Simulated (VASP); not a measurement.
A run of VASP 6.6.1 is set up as follows.

Contents of INCAR:

```
SYSTEM = InRh
ALGO = Normal ; EDIFF = 1E-6
ENCUT = 520 ; GGA = PE
ISIF = 2 ; ISMEAR = 0
LASPH = .TRUE. ; LCHARG = .TRUE.
LELF = .TRUE. ; LREAL = .FALSE.
LVHAR = .TRUE. ; LWAVE = .FALSE.
NBANDS = 21 ; NELM = 100
PREC = Accurate ; SIGMA = 0.1
```

Contents of KPOINTS:

```
k-points
0
G
  14 14 14
  0 0 0
```

File POSCAR:

```
InRh
1.0
    3.2370333808      0.0000000000      0.0000000000
    0.0000000000      3.2370333808      0.0000000000
    0.0000000000      0.0000000000      3.2370333808
In Rh
1 1
Direct
    0.5000000000      0.5000000000      0.5000000000
    0.0000000000      0.0000000000      0.0000000000
```

Potentials or basis: VASP PAW PBE potentials, release 64 (In_d, Rh_pv).

Launch:

```console
$ cat potpaw_PBE.64/In_d/POTCAR potpaw_PBE.64/Rh_pv/POTCAR > POTCAR
$ mpirun -np 1 vasp_std > vasp.out
```

Task: Estimate the pressure.

Result: 0.1 GPa.

Task: Estimate the band gap on the k mesh.

Result: None (metal or under the smearing width).

The PBE single point behind this (2 atoms in its input) took 30 s (wall time) on one MPI rank of Intel Xeon Platinum 8259CL (Skylake/Cascade Lake). The host was shared, so the time is rough.
